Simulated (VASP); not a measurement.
# TmAu (Pm-3m) in VASP: a series of runs, part 2 of 2

VASP 6.6.1.

**3. Electric field gradients, r2SCAN, collinear spin, ferromagnetic start (20.86 Å³/atom)**

This run uses another cell than the first one, of 20.86 Å³/atom.

Input file POSCAR:

```
TmAu
1.0
    3.4684806613      0.0000000000      0.0000000000
    0.0000000000      3.4684806613      0.0000000000
    0.0000000000      0.0000000000      3.4684806613
Tm Au
1 1
Direct
    0.5000000000      0.5000000000      0.5000000000
    0.0000000000      0.0000000000      0.0000000000
```

Input file INCAR.step1:

```
PREC = Accurate
ENCUT = 520
ISMEAR = -1
SIGMA = 0.05
LREAL = F
LASPH = T
NELM = 150
ISPIN = 2
MAGMOM = 2 0
LMAXMIX = 6
NBANDS = 28
GGA = PE
ALGO = Normal
EDIFF = 1E-4
LWAVE = T
LCHARG = F
```

Input file INCAR.step2:

```
PREC = Accurate
ENCUT = 520
EDIFF = 1E-8
ISMEAR = -1
SIGMA = 0.05
LREAL = F
LASPH = T
NELM = 150
ALGO = Normal
ISIF = 2
LWAVE = F
LCHARG = F
ISPIN = 2
MAGMOM = 2 0
LORBIT = 11
LMAXMIX = 6
METAGGA = R2SCAN
LMIXTAU = T
LEFG = T
NBANDS = 28
ISTART = 1
```

Input file KPOINTS:

```
regular mesh
0
Gamma
  9 9 9
```

Potentials or basis: VASP PAW PBE potentials, release 64 (Tm, Au).

Command:

```
> cat potpaw_PBE.64/Tm/POTCAR potpaw_PBE.64/Au/POTCAR > POTCAR
> cp INCAR.step1 INCAR
> mpirun -np 1 vasp_std > vasp.out
> cp INCAR.step2 INCAR
> mpirun -np 1 vasp_std > vasp.out
```

OUTCAR:

```text
PREC = Accurate
   ENCUT = 520
   EDIFF = 1E-8
   ISMEAR = -1
   LREAL = F
   LASPH = T
   NELM = 150
   ISIF = 2
   ISPIN = 2
   LORBIT = 11
   METAGGA = R2SCAN
   ISTART = 1

 ion  position               nearest neighbor table
   1  0.500  0.500  0.500-   2 3.00   2 3.00   2 3.00   2 3.00   2 3.00   2 3.00   2 3.00   2 3.00

   2  0.000  0.000  0.000-   1 3.00   1 3.00   1 3.00   1 3.00   1 3.00   1 3.00   1 3.00   1 3.00

  LATTYP: Found a simple cubic cell.
 ALAT       =     3.4684806613

[... 1736 lines left out ...]

 Electric field gradients after diagonalization (V/A^2)
 (convention: |V_zz| > |V_xx| > |V_yy|)
----------------------------------------------------------------------
 ion       V_xx      V_yy      V_zz     asymmetry (V_yy - V_xx)/ V_zz
----------------------------------------------------------------------
   1      -0.000    -0.000     0.000       0.287
   2       0.000     0.000    -0.000       0.049
----------------------------------------------------------------------

           NMR quadrupolar parameters

 Cq : quadrupolar parameter    Cq=e*Q*V_zz/h
 eta: asymmetry parameters     (V_yy - V_xx)/ V_zz
 Q  : nuclear electric quadrupole moment in mb (millibarn)
----------------------------------------------------------------------
 ion       Cq(MHz)       eta       Q (mb)
----------------------------------------------------------------------
   1       0.000       0.287       1.000
   2      -0.000       0.049       1.000
----------------------------------------------------------------------

 total charge

# of ion       s       p       d       f       tot
--------------------------------------------------
    1        2.167   5.976   0.423  12.364  20.930
    2        0.801   0.381   8.652   0.000   9.834
--------------------------------------------------
tot          2.968   6.357   9.074  12.364  30.764

 magnetization (x)

# of ion       s       p       d       f       tot
--------------------------------------------------
    1        0.007  -0.029   0.000   1.535   1.513
    2       -0.002  -0.002  -0.007   0.000  -0.011
--------------------------------------------------
tot          0.005  -0.031  -0.007   1.535   1.502
```

OUTCAR.step1:

```text
PREC = Accurate
   ENCUT = 520
   ISMEAR = -1
   LREAL = F
   LASPH = T
   NELM = 150
[... 1729 lines left out ...]
 -----------------------------------------------------------------------------------
      1.73424      1.73424      1.73424         0.000000      0.000000      0.000000
      0.00000      0.00000      0.00000         0.000000      0.000000      0.000000
 -----------------------------------------------------------------------------------
    total drift:                                0.000000      0.000000      0.000000

  FREE ENERGIE OF THE ION-ELECTRON SYSTEM (eV)
  ---------------------------------------------------
  free  energy   TOTEN  =        -8.8512367005 eV

  energy  without entropy=       -8.7658096903  energy(sigma->0) =       -8.80852320
```

OSZICAR.step1:

```text
N       E                     dE             d eps       ncg     rms          rms(c)
DAV:   1     0.222567907767E+03    0.22257E+03   -0.12163E+04  6000   0.758E+03
DAV:   2     0.230890147365E+02   -0.19948E+03   -0.18230E+03  5224   0.848E+02
DAV:   3    -0.411034779898E+01   -0.27199E+02   -0.25933E+02  5264   0.144E+02
DAV:   4    -0.909347052696E+01   -0.49831E+01   -0.48880E+01  7460   0.468E+01
DAV:   5    -0.961247368554E+01   -0.51900E+00   -0.50999E+00  6780   0.142E+01    0.344E+01
DAV:   6    -0.150274605952E+02   -0.54150E+01   -0.34392E+01  6840   0.149E+02    0.691E+01
DAV:   7    -0.899720258234E+01    0.60303E+01   -0.13328E+01  4892   0.927E+01    0.200E+01
DAV:   8    -0.914124086227E+01   -0.14404E+00   -0.65741E-01  6492   0.195E+01    0.206E+01
DAV:   9    -0.897841731245E+01    0.16282E+00   -0.95956E-02  7032   0.117E+01    0.141E+01
DAV:  10    -0.893507796040E+01    0.43339E-01   -0.68783E-01  4988   0.304E+01    0.876E+00
DAV:  11    -0.888930106346E+01    0.45777E-01   -0.53594E-02  6580   0.806E+00    0.542E+00
DAV:  12    -0.886832980912E+01    0.20971E-01   -0.59936E-03  7432   0.282E+00    0.403E+00
DAV:  13    -0.884982151937E+01    0.18508E-01   -0.10118E-02  6420   0.562E+00    0.150E+00
DAV:  14    -0.885028483719E+01   -0.46332E-03   -0.29070E-03  6260   0.655E-01    0.104E+00
DAV:  15    -0.885126094261E+01   -0.97611E-03   -0.47109E-04  6016   0.458E-01    0.841E-01
DAV:  16    -0.885123670050E+01    0.24242E-04   -0.57937E-05  2764   0.230E-01
   1 F= -.88512367E+01 E0= -.88085232E+01  d E =-.854270E-01  mag=     1.3649
```

It took 18 min on 1 thread of AMD EPYC 7R43 (Zen 3), shared host; peak memory 0.22 GiB.

Results:

```yaml
Free_energy: -87.6167 eV
Pressure: 7.9 GPa
Net_moment: 1.54 μB per cell
Site_moments: Tm +1.51; Au -0.01 μB
Largest_electric_field_gradient_by_atom: zero within the noise of the run
Valence_electrons_inside_the_program's_atomic_spheres: Tm 20.93; Au 9.83
```

Levels at points of the mesh, in eV from the Fermi level:
Spin up:
```csv
k point,band 16,band 17,band 18,band 19,band 20,band 21
"(0.00, 0.00, 0.00)",-2.35,-2.34,2.05,2.05,6.53,6.53
```
Spin down:
```tsv
k point	band 13	band 14	band 15	band 16	band 17	band 18	band 19	band 20
(0.00, 0.00, 0.00)	-1.55	-1.55	-0.06	-0.06	-0.06	2.15	2.15	6.79
```

Caveat: the magnetic or orbital state may not be the lowest; the cell stands under pressure; the PAW data sets were made with another functional, which shifts forces and pressure a little; spin-orbit coupling is left out, which moves the levels of the heavy elements; semilocal functionals describe open f shells poorly, which spoils levels, moments and volumes. The state reached can hang on the start; a lower one may exist.
